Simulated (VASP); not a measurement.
# BaAl2O4 (C2) in VASP: electric field gradients with r2SCAN

Aim: the electric field gradients of BaAl2O4 with r2SCAN.

Everything below comes from runs of VASP 6.6.1. Logs are shortened: lines on timing, memory, paths and dates and some standing lists are left out, and cuts for length are marked.

## Step 1: The cell of the first run

The structure is monoclinic, space group C2 (No. 5). Conventional cell: a = 9.110 Å, b = 5.289 Å, c = 8.970 Å, α = 90.00°, β = 90.65°, γ = 90.00°. Ba (site symmetry 1) has 9 O at 2.83 to 3.21 Å and 6 Al at 3.49 to 3.56 Å within 3.7 Å. Al (site symmetry 1) has 4 O at 1.76 to 1.77 Å within 2.3 Å. Within 2.3 Å of Al (site symmetry 1) lie 4 O at 1.76 to 1.77 Å. Within 2.3 Å of O (site symmetry 1) lie 2 Al at 1.76 Å. O (site symmetry 1) has 2 Al at 1.77 Å within 2.3 Å. Within 2.3 Å of O (site symmetry 2) lie 2 Al at 1.77 Å. O (site symmetry 1) has 2 Al at 1.77 Å within 2.3 Å. O (site symmetry 2) has 2 Al at 1.77 Å within 2.4 Å.

## Step 2: Electric field gradients, r2SCAN

Contents of POSCAR:

```
BaAl2O4
1.0
    4.5550900000     -2.6443510000      0.0000000000
    4.5550900000      2.6443510000      0.0000000000
   -0.1015010000      0.0000000000      8.9699150000
Ba Al O
2 4 8
Direct
    0.0012560000      0.9995770000      0.2497600000
    0.0004230000      0.9987440000      0.7502400000
    0.6742620000      0.6610650000      0.4456600000
    0.3389350000      0.3257380000      0.5543400000
    0.3413210000      0.3237650000      0.9457360000
    0.6762350000      0.6586790000      0.0542640000
    0.7033870000      0.6407230000      0.2504300000
    0.3592770000      0.2966130000      0.7495700000
    0.0016330000      0.6405480000      0.5127040000
    0.6446520000      0.3553480000      0.5000000000
    0.3594520000      0.9983670000      0.4872960000
    0.0022060000      0.3532050000      0.9910060000
    0.3630040000      0.6369960000      0.0000000000
    0.6467950000      0.9977940000      0.0089940000
```

Contents of INCAR.step1:

```
SYSTEM = BaAl2O4
PREC = Accurate
ENCUT = 520
ISMEAR = -1
SIGMA = 0.02
LREAL = .FALSE.
LASPH = .TRUE.
NELM = 100
NBANDS = 53
GGA = PE
ALGO = Normal
EDIFF = 1E-4
LWAVE = .TRUE.
LCHARG = .FALSE.
```

Contents of INCAR.step2:

```
SYSTEM = BaAl2O4
PREC = Accurate
ENCUT = 520
EDIFF = 1E-8
ISMEAR = -1
SIGMA = 0.02
LREAL = .FALSE.
LASPH = .TRUE.
NELM = 100
ALGO = Normal
ISIF = 2
LWAVE = .FALSE.
LCHARG = .FALSE.
METAGGA = R2SCAN
LMIXTAU = .TRUE.
LEFG = .TRUE.
NBANDS = 53
ISTART = 1
```

Contents of KPOINTS:

```
regular mesh
0
G
  5 5 3
  0 0 0
```

Potentials or basis: VASP PAW PBE potentials, release 64 (Ba_sv, Al, O).

Run with:

```sh
$ cat potpaw_PBE.64/Ba_sv/POTCAR potpaw_PBE.64/Al/POTCAR potpaw_PBE.64/O/POTCAR > POTCAR
$ cp INCAR.step1 INCAR
$ mpirun -np 1 vasp_std > vasp.out
$ cp INCAR.step2 INCAR
$ mpirun -np 1 vasp_std > vasp.out
```

OUTCAR:

```text
SYSTEM = BaAl2O4
   PREC = Accurate
   ENCUT = 520
   EDIFF = 1E-8
   ISMEAR = -1
   LREAL = .FALSE.
   LASPH = .TRUE.
   NELM = 100
   ISIF = 2
   METAGGA = R2SCAN
   ISTART = 1

 ion  position               nearest neighbor table
   1  0.001  1.000  0.250-  11 2.83  14 2.84  10 2.93   7 2.93  13 2.95  12 2.99   7 3.00   9 3.04
                             7 3.21   6 3.49   3 3.49   6 3.50   3 3.52   3 3.54   6 3.56   4 4.05
   2  0.000  0.999  0.750-   9 2.83  12 2.84  10 2.93   8 2.93  13 2.95  14 2.99   8 3.00  11 3.04
                             8 3.21   5 3.49   4 3.49   5 3.50   4 3.52   4 3.54   5 3.56   3 4.05
   3  0.674  0.661  0.446-   7 1.76  10 1.77  11 1.77   9 1.77   4 3.19   4 3.19   4 3.22   1 3.49
                             1 3.52   1 3.54   2 4.05
   4  0.339  0.326  0.554-   8 1.76  10 1.77   9 1.77  11 1.77   3 3.19   3 3.19   3 3.22   2 3.49
                             2 3.52   2 3.54   1 4.05
   5  0.341  0.324  0.946-   8 1.76  12 1.77  14 1.77  13 1.77   6 3.19   6 3.20   6 3.20   2 3.49
                             2 3.50   2 3.56   1 4.06
   6  0.676  0.659  0.054-   7 1.76  14 1.77  12 1.77  13 1.77   5 3.19   5 3.20   5 3.20   1 3.49
                             1 3.50   1 3.56   2 4.06
   7  0.703  0.641  0.250-   3 1.76   6 1.76   1 2.93   1 3.00   1 3.21
   8  0.359  0.297  0.750-   4 1.76   5 1.76   2 2.93   2 3.00   2 3.21
   9  0.002  0.641  0.513-   4 1.77   3 1.77   2 2.83   1 3.04
  10  0.645  0.355  0.500-   3 1.77   4 1.77   1 2.93   2 2.93
  11  0.359  0.998  0.487-   3 1.77   4 1.77   1 2.83   2 3.04
  12  0.002  0.353  0.991-   5 1.77   6 1.77   2 2.84   1 2.99
  13  0.363  0.637  0.000-   5 1.77   6 1.77   1 2.95   2 2.95
  14  0.647  0.998  0.009-   6 1.77   5 1.77   1 2.84   2 2.99

  LATTYP: Found a base centered monoclinic cell.
 ALAT       =     9.1101800000
 B/A-ratio  =     0.5805266197
 C/A-ratio  =     0.9846665225
 COS(beta)  =    -0.0113149904

  Lattice vectors:

 A1 = (   4.5550900000,  -2.6443510000,   0.0000000000)
 A2 = (   4.5550900000,   2.6443510000,   0.0000000000)
 A3 = (  -0.1015010000,   0.0000000000,   8.9699150000)

Analysis of symmetry for initial positions (statically):
=====================================================================
 Subroutine PRICEL returns:
 Original cell was already a primitive cell.

 Routine SETGRP: Setting up the symmetry group for a
 base centered monoclinic supercell.

 Subroutine GETGRP returns: Found  2 space group operations
 (whereof  2 operations were pure point group operations)
 out of a pool of  4 trial point group operations.

The static configuration has the point symmetry C_2 .

Analysis of symmetry for dynamics (positions and initial velocities):
=====================================================================
 Subroutine PRICEL returns:
 Original cell was already a primitive cell.

 Routine SETGRP: Setting up the symmetry group for a
 base centered monoclinic supercell.

 Subroutine GETGRP returns: Found  2 space group operations
 (whereof  2 operations were pure point group operations)
 out of a pool of  4 trial point group operations.

The dynamic configuration has the point symmetry C_2 .

 Subroutine INISYM returns: Found  2 space group operations
 (whereof  2 operations are pure point group operations),
 and found     1 'primitive' translations

----------------------------------------------------------------------------------------

                                     Primitive cell

  volume of cell :     216.0899

  direct lattice vectors                    reciprocal lattice vectors
     4.555090000 -2.644351000  0.000000000     0.109767315 -0.189082312  0.001242096
     4.555090000  2.644351000  0.000000000     0.109767315  0.189082312  0.001242096
    -0.101501000  0.000000000  8.969915000     0.000000000  0.000000000  0.111483777

  length of vectors
     5.267014061  5.267014061  8.970489260     0.218637890  0.218637890  0.111483777

  position of ions in fractional coordinates (direct lattice)
     0.001256000  0.999577000  0.249760000
     0.000423000  0.998744000  0.750240000
     0.674262000  0.661065000  0.445660000
     0.338935000  0.325738000  0.554340000
[... 138 lines left out ...]
  ---------------------------------------------------
  ext. energy  EPLUGINS =         0.00000000
  ---------------------------------------------------
  free energy    TOTEN  =      -174.30871345 eV

  energy without entropy =     -174.30871345  energy(sigma->0) =     -174.30871345

 E-fermi :   1.8119     XC(G=0):  -9.7881

 val. band max:        1.2879587268   @ k =  -0.4000   0.4000   0.0000
 cond. band min:       5.6943483369   @ k =   0.0000   0.0000   0.0000
 fundamental gap:      4.4063896102
 Fermi energy:         1.8118856310

 k-point     1 :       0.0000    0.0000    0.0000
  band No.  band energies     occupation
      1     -24.6781      2.00000
      2     -24.6534      2.00000
      3     -16.8095      2.00000
      4     -16.6405      2.00000
      5     -16.0202      2.00000
      6     -15.7713      2.00000
[... 1309 lines left out ...]
     51      10.1345      0.00000
     52      10.3447      0.00000
 [bands above 52 left out]

------------------------ aborting loop because EDIFF is reached ----------------------------------------

  FORCE on cell =-STRESS in cart. coord.  units (eV):
  Direction    XX          YY          ZZ          XY          YZ          ZX
  --------------------------------------------------------------------------------------
  -------------------------------------------------------------------------------------
  Total       -4.6615912     -4.6780987     -4.1563573      0.0000000      0.0000000     -0.0750668
  in kB      -34.5629163    -34.6853094    -30.8169084      0.0000000      0.0000000     -0.5565758
  external PRESSURE =     -33.3550447 kB  Pullay stress =       0.0000000 kB

 VOLUME and BASIS-vectors are now :
 -----------------------------------------------------------------------------
  energy-cutoff  :      520.00
  volume of cell :      216.09
      direct lattice vectors                 reciprocal lattice vectors
     4.555090000 -2.644351000  0.000000000     0.109767315 -0.189082312  0.001242096
     4.555090000  2.644351000  0.000000000     0.109767315  0.189082312  0.001242096
    -0.101501000  0.000000000  8.969915000     0.000000000  0.000000000  0.111483777

 POSITION                                       TOTAL-FORCE (eV/Angst)
 -----------------------------------------------------------------------------------
      4.53353      2.63991      2.24033        -0.004001     -0.035348      0.017480
      4.47515      2.63991      6.72959         0.004001     -0.035348     -0.017480
      6.03730     -0.03490      3.99753         0.056809     -0.080912      0.019383
      2.97138     -0.03490      4.97238        -0.056809     -0.080912     -0.019383
      2.93353     -0.04642      8.48317         0.056289     -0.012316     -0.108997
      6.07515     -0.04642      0.48674        -0.056289     -0.012316      0.108997
      6.09712     -0.16571      2.24634        -0.091544      0.021426     -0.132949
      2.91156     -0.16571      6.72358         0.091544      0.021426      0.132949
      2.87315      1.68952      4.59891        -0.241812     -0.027860     -0.118622
      4.50434     -0.76502      4.48496        -0.000000      0.246586      0.000000
      6.13553      1.68952      4.37100         0.241812     -0.027860      0.118622
      1.51834      0.92816      8.88924         0.202483      0.124567      0.060106
      4.55509      0.72453      0.00000        -0.000000     -0.225700      0.000000
      7.49034      0.92816      0.08068        -0.202483      0.124567     -0.060106
 -----------------------------------------------------------------------------------
    total drift:                                0.000000     -0.002093     -0.000000

  FREE ENERGIE OF THE ION-ELECTRON SYSTEM (eV)
  ---------------------------------------------------
  free  energy   TOTEN  =      -174.3087134452 eV

  energy  without entropy=     -174.3087134452  energy(sigma->0) =     -174.30871345

 Electric field gradients (V/A^2)
---------------------------------------------------------------------
 ion       V_xx      V_yy      V_zz      V_xy      V_xz      V_yz
---------------------------------------------------------------------
   1      44.130    70.827  -114.957    -7.744   -45.732     6.157
   2      44.130    70.827  -114.957     7.744   -45.732    -6.157
   3      -2.425    -4.159     6.585    -0.760     0.204     0.720
   4      -2.425    -4.159     6.585     0.760     0.204    -0.720
   5      -3.245    -4.513     7.758     1.416    -1.742     0.040
   6      -3.245    -4.513     7.758    -1.416    -1.742    -0.040
   7     -11.112   -13.192    24.304    -1.428     1.726    -0.676
   8     -11.112   -13.192    24.304     1.428     1.726     0.676
   9      -1.675    18.211   -16.535   -16.114     2.604    -4.692
  10      24.385    -9.565   -14.820     0.000    -4.803    -0.000
  11      -1.675    18.211   -16.535    16.114     2.604     4.692
  12      -1.011    18.438   -17.428   -14.901    -3.442     2.610
  13      25.779   -12.568   -13.211     0.000     7.469    -0.000
  14      -1.011    18.438   -17.428    14.901    -3.442    -2.610
---------------------------------------------------------------------

 Electric field gradients after diagonalization (V/A^2)
 (convention: |V_zz| > |V_xx| > |V_yy|)
----------------------------------------------------------------------
 ion       V_xx      V_yy      V_zz     asymmetry (V_yy - V_xx)/ V_zz
----------------------------------------------------------------------
   1      75.253    51.992  -127.245       0.183
   2      75.253    51.992  -127.245       0.183
   3      -4.495    -2.140     6.635       0.355
   4      -4.495    -2.140     6.635       0.355
   5      -5.507    -2.523     8.030       0.372
   6      -5.507    -2.523     8.030       0.372
   7     -13.919   -10.483    24.402       0.141
   8     -13.919   -10.483    24.402       0.141
   9     -17.184   -10.667    27.851       0.234
  10     -15.399    -9.565    24.965       0.234
  11     -17.184   -10.667    27.851       0.234
  12     -18.126    -8.731    26.857       0.350
  13     -14.593   -12.568    27.161       0.075
  14     -18.126    -8.731    26.857       0.350
----------------------------------------------------------------------

           NMR quadrupolar parameters

 Cq : quadrupolar parameter    Cq=e*Q*V_zz/h
 eta: asymmetry parameters     (V_yy - V_xx)/ V_zz
 Q  : nuclear electric quadrupole moment in mb (millibarn)
----------------------------------------------------------------------
 ion       Cq(MHz)       eta       Q (mb)
----------------------------------------------------------------------
   1      -0.308       0.183       1.000
   2      -0.308       0.183       1.000
   3       0.016       0.355       1.000
   4       0.016       0.355       1.000
   5       0.019       0.372       1.000
   6       0.019       0.372       1.000
   7       0.059       0.141       1.000
   8       0.059       0.141       1.000
   9       0.067       0.234       1.000
  10       0.060       0.234       1.000
  11       0.067       0.234       1.000
  12       0.065       0.350       1.000
  13       0.066       0.075       1.000
  14       0.065       0.350       1.000
----------------------------------------------------------------------
```

Wall time 17 min (1 thread of AMD EPYC 9R45 (Zen 5), shared host); peak memory 0.46 GiB.

What came out:

| Quantity | Value |
| --- | --- |
| Free energy | -174.3087 eV |
| Pressure | -3.3 GPa |
| Largest force | 0.271 eV/Å |
| Band gap on the k mesh | 4.41 eV (least direct gap 4.57 eV) |
| Largest electric field gradient by atom | Ba -127.2; Al +6.6, +8.0 (each value once); O +24.4, +27.9, +25.0, +26.9, +27.2 (each value once) V/Å² |

Forces on the atoms (eV/Å):
```
Ba  -0.004 -0.035  0.017
Ba   0.004 -0.035 -0.017
Al   0.057 -0.081  0.019
Al  -0.057 -0.081 -0.019
Al   0.056 -0.012 -0.109
Al  -0.056 -0.012  0.109
O   -0.092  0.021 -0.133
O    0.092  0.021  0.133
O   -0.242 -0.028 -0.119
O    0.000  0.247  0.000
O    0.242 -0.028  0.119
O    0.202  0.125  0.060
O    0.000 -0.226  0.000
O   -0.202  0.125 -0.060
```

Levels at points of the mesh, in eV from the valence-band top:
| k point | band 37 | band 38 | band 39 | band 40 | band 41 | band 42 | band 43 | band 44 |
| --- | --- | --- | --- | --- | --- | --- | --- | --- |
| (0.00, 0.00, 0.00) | -0.52 | -0.49 | -0.19 | -0.16 | 4.41 | 6.06 | 7.01 | 7.02 |

Electric field gradients, principal values (V/Å²):
| atom | least | middle | greatest (by size) |
| --- | --- | --- | --- |
| 1 Ba | 51.992 | 75.253 | -127.245 |
| 2 Ba | 51.992 | 75.253 | -127.245 |
| 3 Al | -2.140 | -4.495 | 6.635 |
| 4 Al | -2.140 | -4.495 | 6.635 |
| 5 Al | -2.523 | -5.507 | 8.030 |
| 6 Al | -2.523 | -5.507 | 8.030 |
| 7 O | -10.483 | -13.919 | 24.402 |
| 8 O | -10.483 | -13.919 | 24.402 |
| 9 O | -10.667 | -17.184 | 27.851 |
| 10 O | -9.565 | -15.399 | 24.965 |
| 11 O | -10.667 | -17.184 | 27.851 |
| 12 O | -8.731 | -18.126 | 26.857 |
| 13 O | -12.568 | -14.593 | 27.161 |
| 14 O | -8.731 | -18.126 | 26.857 |

Caveat: the cell stands under tension; without QUAD_EFG the Cq values of the log hold for a quadrupole moment of 1 mb, not for the nuclei; the PAW data sets were made with another functional, which shifts forces and pressure a little; spin-orbit coupling is left out, which moves the levels of the heavy elements; an odd mesh through Γ misses points on the zone boundary, where band edges can lie.
